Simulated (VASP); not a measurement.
# Interstitial C in a supercell of ZrN, part 6 of 6

Wanted: what interstitial C costs in ZrN and how the lattice relaxes round it. The start is a cell from a database of measured crystal structures.

VASP 6.6.1, plane waves and PAW; the level of theory is named at each step.

So far. Step 7 (The defect cell): The run ended after 12 ionic steps, 2.159 eV below its first step, once the forces on the free atoms met EDIFFG = -0.03. Step 7 (The defect cell): After the relaxation C has moved 0.05 Å from its start, and its nearest atoms are 4 Zr and 4 N at 2.02 to 2.25 Å.

The database entry behind the starting cell differs from later determinations by our own check (an axis about 0.5 % long against later determinations), so it need not match the best structure at ambient conditions.

**9. Defect, other settings**

This step: PBE; plane waves and PAW (Zr_sv, N, C) (VASP 6.6.1).

The run is repeated with some settings moved, to see what they change.

File INCAR:

```
SYSTEM = Zr12CN12
PREC = High
ENCUT = 250
EDIFF = 1E-05
NELM = 120
ISMEAR = 1
SIGMA = 0.2
LREAL = Auto
ALGO = Fast
GGA = PE
LORBIT = 11
LWAVE = .FALSE.
LCHARG = .FALSE.
KPAR = 4
ISYM = 0
```

File POSCAR:

```
Zr12CN12
1.0
    0.0000000000      4.5973872542      4.5973872542
    4.5973872542      0.0000000000      4.5973872542
    6.8960808813      6.8960808813      0.0000000000
Zr N C
12 12 1
Direct
    0.2529282293      0.2529282293      0.1682664170
    0.2486182138      0.2486182138      0.5025198399
    0.2504607530      0.2504607530      0.8321205471
    0.2530715661      0.7403433155      0.1690527984
    0.2525519205      0.7488492357      0.4993312613
    0.2494590190      0.7513247956      0.8326992164
    0.7403433155      0.2530715661      0.1690527984
    0.7488492357      0.2525519205      0.4993312613
    0.7513247956      0.2494590190      0.8326992164
    0.7509562720      0.7509562720      0.1644885975
    0.7490311654      0.7490311654      0.4999272366
    0.7518959681      0.7518959681      0.8315436609
    0.9877665141      0.9877665141      0.9859730557
    0.9812450458      0.9812450458      0.3706381722
    0.0009763335      0.0009763335      0.6644317603
    0.9883495412      0.5457706569      0.9860787806
    0.9987212332      0.4985030779      0.3354719466
    0.0015188807      0.5000407091      0.6654156423
    0.5457706569      0.9883495412      0.9860787806
    0.4985030779      0.9987212332      0.3354719466
    0.5000407091      0.0015188807      0.6654156423
    0.5023477419      0.5023477419      0.9955865279
    0.4992153375      0.4992153375      0.3353255930
    0.4997001417      0.4997001417      0.6668480168
    0.1213543324      0.1213543324      0.0895646139
```

File KPOINTS:

```
Automatic mesh
0
Monkhorst-Pack
4 4 3
0 0 0
```

PAW data sets: Zr_sv, N and C (PBE family, release 64).

Started as:

```
> mpirun -np 4 vasp_std
```

The log of the run:

```text
[... set-up lines as in an earlier step ...]
 entering main loop
       N       E                     dE             d eps       ncg     rms          rms(c)
DAV:   1     0.135444744988E+04    0.13544E+04   -0.74445E+04  5952   0.101E+03
DAV:   2    -0.138866591156E+03   -0.14933E+04   -0.14404E+04  7056   0.365E+02
DAV:   3    -0.275091071438E+03   -0.13622E+03   -0.13471E+03  8408   0.912E+01
DAV:   4    -0.285825868094E+03   -0.10735E+02   -0.10717E+02  9016   0.228E+01
DAV:   5    -0.286294556358E+03   -0.46869E+00   -0.46854E+00  8184   0.416E+00    0.841E+01
RMM:   6    -0.247705214940E+03    0.38589E+02   -0.17292E+02  6963   0.264E+01    0.377E+01
RMM:   7    -0.249940019345E+03   -0.22348E+01   -0.35154E+01  9063   0.108E+01    0.188E+01
RMM:   8    -0.248257766049E+03    0.16823E+01   -0.86953E+00  8877   0.544E+00    0.645E+00
RMM:   9    -0.248389460139E+03   -0.13169E+00   -0.24816E+00  9449   0.301E+00    0.193E+00
RMM:  10    -0.248390990289E+03   -0.15302E-02   -0.94378E-01 10037   0.169E+00    0.106E+00
RMM:  11    -0.248423050216E+03   -0.32060E-01   -0.36092E-01 10338   0.105E+00    0.639E-01
RMM:  12    -0.248428222888E+03   -0.51727E-02   -0.15693E-01 10661   0.721E-01    0.383E-01
WARNING in EDDRMM: call to ZHEGV failed, returncode =   6  3     49
RMM:  13    -0.248431160849E+03   -0.29380E-02   -0.48777E-02 11568   0.385E-01    0.193E-01
RMM:  14    -0.248432318428E+03   -0.11576E-02   -0.25545E-02 11406   0.259E-01    0.101E-01
WARNING in EDDRMM: call to ZHEGV failed, returncode =   6  3     42
WARNING in EDDRMM: call to ZHEGV failed, returncode =   6  3     18
RMM:  15    -0.248433103571E+03   -0.78514E-03   -0.85703E-03 11345   0.157E-01    0.566E-02
RMM:  16    -0.248433437070E+03   -0.33350E-03   -0.32479E-03 11561   0.101E-01    0.794E-02
RMM:  17    -0.248433546214E+03   -0.10914E-03   -0.15735E-03 10957   0.791E-02    0.575E-02
WARNING in EDDRMM: call to ZHEGV failed, returncode =   8  4     49
RMM:  18    -0.248433599820E+03   -0.53606E-04   -0.69985E-04 10860   0.496E-02    0.222E-02
WARNING in EDDRMM: call to ZHEGV failed, returncode =   8  4     49
RMM:  19    -0.248433632860E+03   -0.33040E-04   -0.33291E-04 10375   0.336E-02    0.142E-02
RMM:  20    -0.248433645055E+03   -0.12195E-04   -0.13313E-04  8984   0.228E-02    0.216E-02
WARNING in EDDRMM: call to ZHEGV failed, returncode =   8  4     24
WARNING in EDDRMM: call to ZHEGV failed, returncode =   8  4     47
WARNING in EDDRMM: call to ZHEGV failed, returncode =   6  3     40
RMM:  21    -0.248433652127E+03   -0.70720E-05   -0.77707E-05  7143   0.172E-02
   1 F= -.24843365E+03 E0= -.24843074E+03  d E =-.874643E-02
```

It took 7.5 min on 4 MPI ranks of Intel Xeon Platinum 8488C (Sapphire Rapids), shared host; peak memory 1.5 GiB; 30 min of CPU time.

Parts of OUTCAR (step 9):

```text
   k-points           NKPTS =     24   k-points in BZ     NKDIM =     24   number of bands    NBANDS=    124

   ENCUT  =  250.0 eV  18.37 Ry    4.29 a.u.   8.38  8.38 12.57*2*pi/ulx,y,z

   NELECT =     208.0000    total number of electrons

 E-fermi :  12.0660

 k-point     1 :       0.1250    0.1250    0.0000
  band No.  band energies     occupation
    ...
    101      10.3828      2.00000
    102      10.6391      2.00000
    103      11.1821      2.00000
    104      11.3597      2.00001
    105      12.0318      1.28413
    106      12.6601     -0.00022
    107      12.7117     -0.00005
    108      12.7209     -0.00004
    109      13.0492     -0.00000
    110      13.5212     -0.00000
    ...

  Total      -45.5970066    -45.5969694    -46.7260057      0.0413693     -0.2334928     -0.2333332
  in kB     -250.6065387   -250.6063338   -256.8116511      0.2273708     -1.2833038     -1.2824269
  external PRESSURE =    -252.6748412 kB  Pullay stress =       0.0000000 kB

 POSITION                                       TOTAL-FORCE (eV/Angst)
 -----------------------------------------------------------------------------------
      2.32319      2.32319      2.32562         0.155603      0.155622      0.021881
      4.60841      4.60841      2.28599         0.015157      0.015134      0.010854
      6.88984      6.88984      2.30293        -0.107405     -0.107390      0.146648
      4.56945      2.32927      4.56711        -0.092564      0.133995     -0.095140
      6.88618      4.60451      4.60383         0.061960      0.069773     -0.059822
      9.19649      6.88922      4.60099        -0.063135     -0.121192      0.070094
      2.32927      4.56945      4.56711         0.134012     -0.092593     -0.095124
      4.60451      6.88618      4.60383         0.069768      0.061895     -0.059815
      6.88922      9.19649      4.60099        -0.121230     -0.063147      0.070120
      4.58676      4.58676      6.90487         0.000059      0.000037      0.013205
      6.89112      6.89112      6.88717         0.054054      0.054076     -0.123026
      9.19115      9.19115      6.91351        -0.045514     -0.045519      0.119330
     11.34050     11.34050      9.08229        -0.139051     -0.139046     -0.136779
      7.06711      7.06711      9.02233         0.076644      0.076635     -0.002267
      4.58646      4.58646      0.00898        -0.000014     -0.000017     -0.065820
      9.30920     11.34390      7.05294         0.186746     -0.080912      0.058217
      4.60525      6.90495      6.88332        -0.051786     -0.054074      0.064372
      6.88764      4.59574      2.30586         0.038083     -0.014299      0.033598
     11.34390      9.30920      7.05294        -0.080918      0.186761      0.058254
      6.90495      4.60525      6.88332        -0.054071     -0.051779      0.064384
      4.59574      6.88764      2.30586        -0.014332      0.038097      0.033622
      9.17513      9.17513      4.61897         0.013490      0.013441     -0.097628
      4.60752      4.60752      4.59017         0.008806      0.008763     -0.021115
      6.89595      6.89595      4.59463        -0.018300     -0.018270     -0.013547
      1.17556      1.17556      1.11583        -0.026060     -0.025990      0.005504
 -----------------------------------------------------------------------------------
    total drift:                               -0.000404     -0.000345      0.003862

  FREE ENERGIE OF THE ION-ELECTRON SYSTEM (eV)
  ---------------------------------------------------
  free  energy   TOTEN  =      -248.4336521271 eV

  energy  without entropy=     -248.4249056934  energy(sigma->0) =     -248.43073665

[... 12 further parts left out ...]
```

Settings moved on purpose: ENCUT = 250 and PREC = High. The run ended without an error; the comparison shows what it cost.

This is a single point on the relaxed geometry, 36.7 meV an atom from the last step of the relaxation.

**10. What came out**

```json
{
 "formation energy at charge 0": "6.031 eV",
 "host formation enthalpy": "-1.77 eV/atom"
}
```

In words: Interstitial C costs 6.03 eV at the one site run, which need not be the lowest, with every exchanged atom at the energy of its element. After the relaxation C has moved 0.05 Å from its start, and its nearest atoms are 4 Zr and 4 N at 2.02 to 2.25 Å. With metallic smearing the value can move by tenths of an eV with the k mesh. The supercell of 24 atoms is small, so interactions between images remain.

[Lines on the potential files, build, host, timing and source positions are cut from VASP's logs without a mark.]

[Logs are printed without paths, hosts, clocks, repeated set-up lines and the standing remarks that a program may print on its own settings, such as how far it seeks lower states.]

[Hosts, paths, dates, database ids (printed as entryN), source tags and the programs' standing remarks are cut or masked in the printed files.]

[Runs that stopped without an error message from VASP are left out.]

[In band tables of VASP the shares of atoms and orbitals are scaled to a sum of 1 inside the atoms' spheres.]
